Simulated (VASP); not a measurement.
# VASP on GaSn: levels and jobs varied, part 3 of 3

Several runs on GaSn, each with its own level, job or cell. The cell is invented: other elements were put on sites of a known structure type. It may not be a known or stable phase. Left out of this account: 1 further run (self-consistent run: it ended without a result to show).

VASP 6.6.1, plane waves and PAW; the level of theory is named at each step.

So far, pressure (GPa): step 2 (relaxation of the start cell) 0.0375; step 3 (second relaxation) 0.0492; step 4 (reference run) -0.0263.

### 6. Relaxing cell and atoms (BLYP + D3(BJ), through ASE)

This step: BLYP with D3(BJ); plane waves and PAW (Ga_d, Sn_d); invented cell (VASP 6.6.1).

Properties are meant for the cell that this level of theory prefers, so cell and atoms are relaxed first (ISIF = 3) until forces and stress are small; EDIFFG sets the threshold.

run.py reads:

```python
import numpy as np
from ase.calculators.vasp import Vasp
from ase.io import read

atoms = read('GaSn.xyz')

calc = Vasp(
    xc='blyp',
    pp='PBE',
    prec='Accurate',
    encut=400,
    ediff=1e-06,
    nelm=100,
    ismear=1,
    sigma=0.2,
    lreal=False,
    algo='Normal',
    ivdw=12,
    vdw_s6=1.0,
    vdw_s8=2.6996,
    vdw_a1=0.4298,
    vdw_a2=4.2359,
    lorbit=11,
    lwave=False,
    lcharg=False,
    ibrion=2,
    nsw=60,
    isif=3,
    ediffg=-0.01,
    pp_version='54',
    setups={'Ga': '_d', 'Sn': '_d'},
    kpts=(7, 7, 7),
    gamma=True,
    txt='vasp.out',
)
atoms.calc = calc

print("energy (eV):", round(atoms.get_potential_energy(), 6))
print("Fermi level (eV):", round(calc.get_fermi_level(), 4))
print("forces (eV/A):")
print(np.round(atoms.get_forces(), 4))
print("stress (GPa, Voigt, tension positive):", np.round(atoms.get_stress() * 160.21766, 3))
print("cell (A, degrees):", np.round(atoms.cell.cellpar(), 4))
print("volume (A^3):", round(atoms.get_volume(), 4))
print("positions:")
print(np.round(atoms.get_scaled_positions(), 5))
```

GaSn.xyz reads:

```xyz
2
Lattice="0.0000000000 2.8220813148 2.8220813148 2.8220813148 0.0000000000 2.8220813148 2.8220813148 2.8220813148 0.0000000000" Properties=species:S:1:pos:R:3 pbc="T T T"
Ga     2.8220813148      2.8220813148      2.8220813148
Sn     0.0000000000      0.0000000000      0.0000000000
```

PAW data sets: Ga_d and Sn_d (PBE family, release 54).

Run with:

```sh
> export ASE_VASP_COMMAND="mpirun -np 1 vasp_std"
> python run.py
```

Output:

```text
energy (eV): -6.63314
Fermi level (eV): 6.9025
forces (eV/A):
[[-0.  0.  0.]
 [ 0. -0. -0.]]
stress (GPa, Voigt, tension positive): [ 0.02  0.02  0.02  0.   -0.   -0.  ]
cell (A, degrees): [ 4.0763  4.0763  4.0763 60.     60.     60.    ]
volume (A^3): 47.895
positions:
[[0.5 0.5 0.5]
 [0.  0.  0. ]]
```

The job ended after 98 s (1 MPI rank of AMD EPYC 7R43, shared host; peak memory 0.13 GiB).

ASE turned this into the INCAR:

```
AGGAC = 1.000000
AGGAX = 1.000000
ALDAC = 0.000000
ENCUT = 400.000000
SIGMA = 0.200000
VDW_S6 = 1.000000
VDW_S8 = 2.699600
VDW_A1 = 0.429800
VDW_A2 = 4.235900
ALDAX = 1.000000
EDIFF = 1.00e-06
EDIFFG = -1.00e-02
ALGO = Normal
GGA = B5
PREC = Accurate
IBRION = 2
ISIF = 3
ISMEAR = 1
LORBIT = 11
NELM = 100
NSW = 60
IVDW = 12
LCHARG = .FALSE.
LWAVE = .FALSE.
LREAL = .FALSE.
```

The KPOINTS that ASE wrote:

```
KPOINTS created by Atomic Simulation Environment
0
Gamma
7 7 7
0 0 0
```

VASP's own log, vasp.out:

```text
[banner, memory and clock lines left out]
running    1 mpi-ranks, on    1 nodes
 distrk:  each k-point on    1 cores,    1 groups
 distr:  one band on    1 cores,    1 groups

 POSCAR found type information on POSCAR GaSn
 POSCAR found :  2 types and       2 ions
 [... a notice as in an earlier step ...]

 LDA part: xc-table for (Slater(with rela. corr.)+VWN5), standard interpolation
 POSCAR, INCAR and KPOINTS ok, starting setup
 FFT: planning ... GRIDC
 FFT: planning ... GRID_SOFT
 FFT: planning ... GRID
 WAVECAR not read
 entering main loop
       N       E                     dE             d eps       ncg     rms          rms(c)
DAV:   1     0.140602941485E+03    0.14060E+03   -0.12319E+04   688   0.227E+03
DAV:   2     0.565843380255E+01   -0.13494E+03   -0.13389E+03   689   0.370E+02
DAV:   3    -0.469330182319E+01   -0.10352E+02   -0.10297E+02   827   0.111E+02
DAV:   4    -0.491564485786E+01   -0.22234E+00   -0.22221E+00   846   0.170E+01
DAV:   5    -0.492405213764E+01   -0.84073E-02   -0.84070E-02   956   0.282E+00    0.210E+00
DAV:   6    -0.489977861651E+01    0.24274E-01   -0.76351E-02   870   0.489E+00    0.111E+00
DAV:   7    -0.490050584198E+01   -0.72723E-03   -0.27813E-02   877   0.251E+00    0.224E-01
DAV:   8    -0.490121801791E+01   -0.71218E-03   -0.25301E-03   781   0.699E-01    0.467E-02
DAV:   9    -0.490132472671E+01   -0.10671E-03   -0.23691E-04   802   0.206E-01    0.263E-02
DAV:  10    -0.490132617705E+01   -0.14503E-05   -0.25575E-05   844   0.507E-02    0.336E-03
DAV:  11    -0.490132518925E+01    0.98780E-06   -0.14230E-06   584   0.178E-02
   1 F= -.66000808E+01 E0= -.65998416E+01  d E =-.660008E+01
 curvature:   0.00 expect dE= 0.000E+00 dE for cont linesearch  0.000E+00
 trial: gam= 0.00000 g(F)=  0.371E-61 g(S)=  0.833E-01 ort = 0.000E+00 (trialstep = 0.100E+01)
 search vector abs. value=  0.833E-01
 bond charge predicted
       N       E                     dE             d eps       ncg     rms          rms(c)
DAV:   1    -0.676635669674E+01   -0.18650E+01   -0.33534E+01   684   0.113E+02    0.719E+00
DAV:   2    -0.542191905546E+01    0.13444E+01   -0.23422E+00   785   0.271E+01    0.331E+00
DAV:   3    -0.508456351602E+01    0.33736E+00   -0.87322E-01   839   0.156E+01    0.465E-01
DAV:   4    -0.506211149934E+01    0.22452E-01   -0.41331E-02   728   0.312E+00    0.264E-01
DAV:   5    -0.505820540275E+01    0.39061E-02   -0.31246E-03   761   0.689E-01    0.859E-02
DAV:   6    -0.505772231954E+01    0.48308E-03   -0.30047E-03   746   0.990E-01    0.285E-02
DAV:   7    -0.505769103218E+01    0.31287E-04   -0.18080E-04   792   0.199E-01    0.734E-03
DAV:   8    -0.505769129766E+01   -0.26548E-06   -0.12054E-05   929   0.328E-02    0.408E-03
DAV:   9    -0.505769082733E+01    0.47033E-06   -0.10492E-06   425   0.133E-02
   2 F= -.66320954E+01 E0= -.66317312E+01  d E =-.320147E-01
 trial-energy change:   -0.032015  1 .order   -0.033794   -0.083294    0.015705
 step:   0.8258(harm=  0.8414)  dis= 0.00000  next Energy=    -6.633472 (dE=-0.334E-01)
 bond charge predicted
       N       E                     dE             d eps       ncg     rms          rms(c)
DAV:   1    -0.509110292468E+01   -0.33412E-01   -0.93039E-01   690   0.168E+01    0.129E+00
DAV:   2    -0.504855335829E+01    0.42550E-01   -0.83345E-02   705   0.530E+00    0.564E-01
DAV:   3    -0.503909310299E+01    0.94603E-02   -0.20454E-02   847   0.238E+00    0.104E-01
DAV:   4    -0.503843385283E+01    0.65925E-03   -0.69030E-04   778   0.360E-01    0.496E-02
DAV:   5    -0.503828096517E+01    0.15289E-03   -0.10936E-04   768   0.144E-01    0.986E-03
DAV:   6    -0.503827993599E+01    0.10292E-05   -0.85301E-06   831   0.482E-02    0.364E-03
DAV:   7    -0.503827936101E+01    0.57498E-06   -0.10356E-06   452   0.125E-02
   3 F= -.66334901E+01 E0= -.66331398E+01  d E =-.334093E-01
 curvature:  -0.42 expect dE=-0.112E-05 dE for cont linesearch -0.112E-05
 trial: gam= 0.00000 g(F)=  0.201E-58 g(S)=  0.269E-05 ort =-0.473E-03 (trialstep = 0.965E+00)
 search vector abs. value=  0.269E-05
 reached required accuracy - stopping structural energy minimisation
```

OUTCAR, selected parts (step 6):

```text
   ENCUT  =  400.0 eV  29.40 Ry    5.42 a.u.   6.51  6.51  6.51*2*pi/ulx,y,z

   NELECT =      27.0000    total number of electrons

 Edisp (eV)   -1.57440

 E-fermi :   6.9025

 k-point     1 :       0.0000    0.0000    0.0000
  band No.  band energies     occupation
    ...
      7      -8.0098      2.00000
      8      -7.9999      2.00000
      9      -7.9999      2.00000
     10      -7.9999      2.00000
     11      -3.9336      2.00000
     12       8.0389     -0.00000
     13       8.0475     -0.00000
     14       8.0475     -0.00000
     15       8.0475     -0.00000
     16      13.7784      0.00000
    ...

 Edisp (eV)   -1.59521

  Total      -0.00610    -0.00610    -0.00610     0.00000     0.00000     0.00000
  in kB      -0.20389    -0.20389    -0.20389     0.00000     0.00000     0.00000
  external pressure =       -0.20 kB  Pullay stress =        0.00 kB

 POSITION                                       TOTAL-FORCE (eV/Angst)
 -----------------------------------------------------------------------------------
      2.88239      2.88239      2.88239        -0.000000      0.000000      0.000000
      0.00000      0.00000      0.00000         0.000000     -0.000000     -0.000000
 -----------------------------------------------------------------------------------
    total drift:                                0.000000      0.000000      0.000000

  FREE ENERGIE OF THE ION-ELECTRON SYSTEM (eV)
  ---------------------------------------------------
  free  energy   TOTEN  =        -6.6334901058 eV

  energy  without entropy=       -6.6324393233  energy(sigma->0) =       -6.63313984

[... 4 parts as in an earlier step ...]

[... 13 further parts left out ...]
```

CONTCAR:

```
Ga Sn
   1.00000000000000
     0.0000000000000000    2.8823949358868415    2.8823949358868415
     2.8823949358868415   -0.0000000000000000    2.8823949358868415
     2.8823949358868415    2.8823949358868415    0.0000000000000000
  Ga              Sn
     1     1
Direct
     0.5000000000000000    0.5000000000000000    0.5000000000000000
     0.0000000000000000    0.0000000000000000    0.0000000000000000
```

The PAW data sets were made with PBE, which is usual practice but a small mismatch for other functionals. Dispersion corrections of this kind ignore metallic screening and tend to overbind metals.

The steps of the relaxation:

```tsv
step	energy less that of the first step (eV)	largest force (eV/Å)	pressure (GPa)	volume (Å³)
1	0.0000	0.0000	3.82	44.95
2	-0.0320	0.0000	-0.67	48.53
3	-0.0334	0.0000	-0.02	47.90
```

```tsv
conventional cell, symmetrised	before	after	change
a (Å)	5.644	5.765	+2.1 %
b (Å)	5.644	5.765	+2.1 %
c (Å)	5.644	5.765	+2.1 %
volume (Å³/atom)	22.48	23.95	+6.5 %
```

Final coordinates:

```cif
data_structure
_symmetry_space_group_name_H-M 'P 1'
_symmetry_Int_Tables_number 1
_cell_length_a 4.0763
_cell_length_b 4.0763
_cell_length_c 4.0763
_cell_angle_alpha 60.000
_cell_angle_beta 60.000
_cell_angle_gamma 60.000
_cell_volume 47.90
loop_
_atom_site_label
_atom_site_type_symbol
_atom_site_fract_x
_atom_site_fract_y
_atom_site_fract_z
_atom_site_occupancy
Ga1 Ga 0.50000 0.50000 0.50000 1
Sn2 Sn 0.00000 0.00000 0.00000 1
```

This step gave:

```yaml
free_energy_toten: -6.633 eV
energy_at_zero_smearing: -6.633 eV
fermi_energy: 6.902 eV
pressure: -0.02039 GPa
scf_cycles_over_all_ionic_steps: 27
```

It ends with forces that vanish by symmetry and a pressure of -0.02 GPa.

### 7. Relaxing cell and atoms (SCAN + D4 + SOC, through ASE), changed input

This step: SCAN with D4, spin-orbit coupling; plane waves and PAW (Ga_d, Sn_d); invented cell (VASP 6.6.1).

Properties are meant for the cell that this level of theory prefers, so cell and atoms are relaxed first (ISIF = 3) until forces and stress are small; EDIFFG sets the threshold. SCAN adds the kinetic-energy density; it is numerically more delicate than r2SCAN. D4 lets the coefficients depend on atomic charges too. Some settings are moved from the usual, to see what they do.

Changes to run.py since step 6:

```diff
@@ -4,20 +4,21 @@
 
-atoms = read('GaSn.xyz')
+atoms = read('GaSn.cif')
 
 calc = Vasp(
-    xc='blyp',
+    xc='scan',
     pp='PBE',
     prec='Accurate',
-    encut=400,
+    encut=700,
     ediff=1e-06,
     nelm=100,
-    ismear=1,
-    sigma=0.2,
+    ismear=0,
+    sigma=0.01,
     lreal=False,
     algo='Normal',
-    ivdw=12,
-    vdw_s6=1.0,
-    vdw_s8=2.6996,
-    vdw_a1=0.4298,
-    vdw_a2=4.2359,
+    ivdw=13,
+    lasph=True,
+    lnoncollinear=True,
+    nbands=38,
+    gga_compat=False,
+    lsorbit=True,
     lorbit=11,
@@ -25,3 +26,3 @@
     lcharg=False,
-    ibrion=2,
+    ibrion=3,
     nsw=60,
@@ -29,7 +30,11 @@
     ediffg=-0.01,
-    pp_version='54',
+    potim=0.2,
+    smass=0.4,
+    pstress=300,
+    pp_version='64',
     setups={'Ga': '_d', 'Sn': '_d'},
-    kpts=(7, 7, 7),
+    kpts=(5, 6, 5),
     gamma=True,
     txt='vasp.out',
+    custom={'MAGMOM': '0 0 0 0 0 0'},
 )
```

GaSn.cif reads:

```cif
data_GaSn
_cell_length_a 4.09926100
_cell_length_b 4.02809929
_cell_length_c 4.08893362
_cell_angle_alpha 61.20454831
_cell_angle_beta 60.54872296
_cell_angle_gamma 61.38108231
_space_group_name_H-M_alt 'P1'
_space_group_name_Hall 'P 1'
_space_group_IT_number 1
loop_
_space_group_symop_operation_xyz
'x,y,z'
loop_
_atom_site_label
_atom_site_type_symbol
_atom_site_symmetry_multiplicity
_atom_site_Wyckoff_symbol
_atom_site_fract_x
_atom_site_fract_y
_atom_site_fract_z
_atom_site_occupancy
Ga1 Ga 1 a 0.5000000000 0.5000000000 0.5000000000 1
Sn1 Sn 1 a 0.0000000000 0.0000000000 0.0000000000 1
```

The projector-augmented-wave data sets are Ga_d and Sn_d (PBE family, release 64).

Run with:

```sh
> export ASE_VASP_COMMAND="mpirun -np 1 vasp_ncl"
> python run.py
```

Wall time 11 min (1 MPI rank).

The INCAR that ASE wrote:

```
ENCUT = 700.000000
POTIM = 0.200000
PSTRESS = 300.000000
SIGMA = 0.010000
SMASS = 0.400000
EDIFF = 1.00e-06
EDIFFG = -1.00e-02
ALGO = Normal
METAGGA = SCAN
PREC = Accurate
IBRION = 3
ISIF = 3
ISMEAR = 0
LORBIT = 11
NBANDS = 38
NELM = 100
NSW = 60
IVDW = 13
LASPH = .TRUE.
LCHARG = .FALSE.
LWAVE = .FALSE.
LSORBIT = .TRUE.
LNONCOLLINEAR = .TRUE.
GGA_COMPAT = .FALSE.
LREAL = .FALSE.
MAGMOM = 0 0 0 0 0 0  # <Custom ASE key>
```

ASE turned this into the KPOINTS:

```
KPOINTS created by Atomic Simulation Environment
0
Gamma
5 6 5
0 0 0
```

vasp.out:

```text

```

The run was cut off at its time limit.

PSTRESS = 300 sets a target pressure of 30 GPa, a physical condition rather than a numerical setting.

### 8. Optical spectrum (SCAN + rVV10, atoms displaced), changed input

This step: SCAN with rVV10, spin-polarised from a ferromagnetic start; plane waves and PAW (Ga_d, Sn_d); invented cell (VASP 6.6.1).

LOPTICS sums transitions from filled to empty bands. The mesh is finer than in the run before. LUSE_VDW switches on a nonlocal correlation term for dispersion. Some settings are moved from the usual, to see what they do.

INCAR reads:

```
SYSTEM = GaSn
PREC = Accurate
ENCUT = 400
EDIFF = 1E-06
NELM = 100
ISMEAR = 2
SIGMA = 0.3
LREAL = .FALSE.
ALGO = Normal
METAGGA = SCAN
LUSE_VDW = .TRUE.
IVDW_NL = 2
BPARAM = 15.7
CPARAM = 0.0093
LASPH = .TRUE.
ISPIN = 2
MAGMOM = 0.5 0
LORBIT = 11
LWAVE = .FALSE.
LCHARG = .FALSE.
LOPTICS = .TRUE.
NEDOS = 1500
CSHIFT = 0.1
NBANDS = 29
ISYM = 3
```

POSCAR reads:

```
GaSn
1.0
    0.0000000000      2.9016180720      2.9016180720
    2.9016180720      0.0000000000      2.9016180720
    2.9016180720      2.9016180720      0.0000000000
Ga Sn
1 1
Direct
    0.4973800000      0.5067700000      0.5014070000
    0.0002440000     -0.0007100000      0.0027190000
```

KPOINTS reads:

```
Automatic mesh
0
Gamma
7 7 7
0 0 0
```

Run with:

```sh
> mpirun -np 1 vasp_std
```

Output:

```text
[banner, memory and clock lines left out]
running    1 mpi-ranks, on    1 nodes
[...]
|                                                                             |
|               ----> ADVICE to this user running VASP <----                  |
|                                                                             |
|     You have switched on vdW-DFT.                                           |
|     This routine was written and supplied by Jiri Klimes. We recommend      |
|     that you carefully read and cite the following publications:            |
|       J. Klimes, D.R. Bowler, A. Michelides                                 |
|          J. Phys.: Cond Matt. 22 022201 (2010)                              |
|       J. Klimes, D.R. Bowler, A. Michelides                                 |
|          Phys. Rev. B. 83, 195131 (2011)                                    |
|     and references therein.                                                 |
|                                                                             |

 [... a notice as in an earlier step ...]

 LDA part: xc-table for (None), standard interpolation
 POSCAR, INCAR and KPOINTS ok, starting setup
[...]
entering main loop
       N       E                     dE             d eps       ncg     rms          rms(c)
Total rVV10 correction in eV:      0.5237434    28.9679845
DAV:   1     0.158278619381E+03    0.15828E+03   -0.10335E+04 23282   0.132E+03
DAV:   2    -0.286056986926E+02   -0.18688E+03   -0.17749E+03 20324   0.371E+02
DAV:   3    -0.535500212152E+02   -0.24944E+02   -0.24735E+02 22841   0.997E+01
DAV:   4    -0.542758722029E+02   -0.72585E+00   -0.72530E+00 23624   0.182E+01
DAV:   5    -0.542941079208E+02   -0.18236E-01   -0.18234E-01 27240   0.281E+00 -----------------------------------------------------------------------------
|                     _     ____    _    _    _____     _                     |
|                    | |   |  _ \  | |  | |  / ____|   | |                    |
|                    | |   | |_) | | |  | | | |  __    | |                    |
|                    |_|   |  _ <  | |  | | | | |_ |   |_|                    |
|                     _    | |_) | | |__| | | |__| |    _                     |
|                    (_)   |____/   \____/   \_____|   (_)                    |
|                                                                             |
|                                                                             |
|     internal error in CHECK_FULL_KPOINTS: KPOINTS_FULL not properly         |
|     initialised                                                             |
|                                                                             |
|     If you are not a developer, you should not encounter this problem.      |
|     Please submit a bug report.                                             |
|                                                                             |

1
```

Run time: 9.4 min. Hardware: 1 MPI rank.

The run ended with an error.

VASP's message: “internal error in CHECK_FULL_KPOINTS: KPOINTS_FULL not properly initialised”. No number of this run is used.

ISYM = 3 is meant for hybrids and fails here together with this job; the default ISYM avoids it.

### 9. Outcome

| Item | Value |
| --- | --- |
| relaxed volume (PBE, 7×7×7 mesh) | 24.43 Å³/atom |
| relaxed conventional cell a, b, c (PBE, 7×7×7 mesh) | 5.803, 5.803, 5.803 Å |
| space group after relaxing, within 0.02 Å (held by the run) (PBE, 7×7×7 mesh) | Fm-3m (No. 225) |
| pressure (PBE, 7×7×7 mesh) | -0.0263 GPa |
| relaxed volume (BLYP + D3(BJ), 7×7×7 mesh, cell compressed) | 23.95 Å³/atom |
| relaxed conventional cell a, b, c (BLYP + D3(BJ), 7×7×7 mesh, cell compressed) | 5.765, 5.765, 5.765 Å |
| space group after relaxing, within 0.02 Å (held by the run) (BLYP + D3(BJ), 7×7×7 mesh, cell compressed) | Fm-3m (No. 225) |

In words: Total energies from different functionals or data sets have different zeros and can't be compared. Not obtained: total energy, forces and stress (BLYP + D3(BJ) + SOC, cell strained), changed input, because the run hit its time limit. Not obtained: optical spectrum (SCAN + rVV10, atoms displaced), changed input, because the run crashed. Relaxation of the start cell: The cell grew by 19.6 % in volume. Second relaxation: The cell grew by 0.4 % in volume. Relaxing cell and atoms (BLYP + D3(BJ), cell compressed, through ASE): The cell grew by 6.5 % in volume. Spin-orbit coupling is left out, and with elements this heavy it would split and shift bands near the Fermi level. The k-sampling is coarse for a metal, so the Fermi level, pressures and the shape of the cell carry errors. With an odd electron count and no spin the cell is a metal by construction. No search among competing phases was made. All values are for a static lattice at zero temperature.

[Lines on the potential files, build, host, timing and source positions are cut from VASP's logs without a mark.]

[Logs are printed without paths, hosts, clocks, repeated set-up lines and the standing remarks that a program may print on its own settings, such as how far it seeks lower states.]

[Hosts, paths, dates, database ids (printed as entryN), source tags and the programs' standing remarks are cut or masked in the printed files.]

[A measured line is paired with the nearest computed mode of its activity, which favours agreement.]

[In band tables of VASP the shares of atoms and orbitals are scaled to a sum of 1 inside the atoms' spheres.]
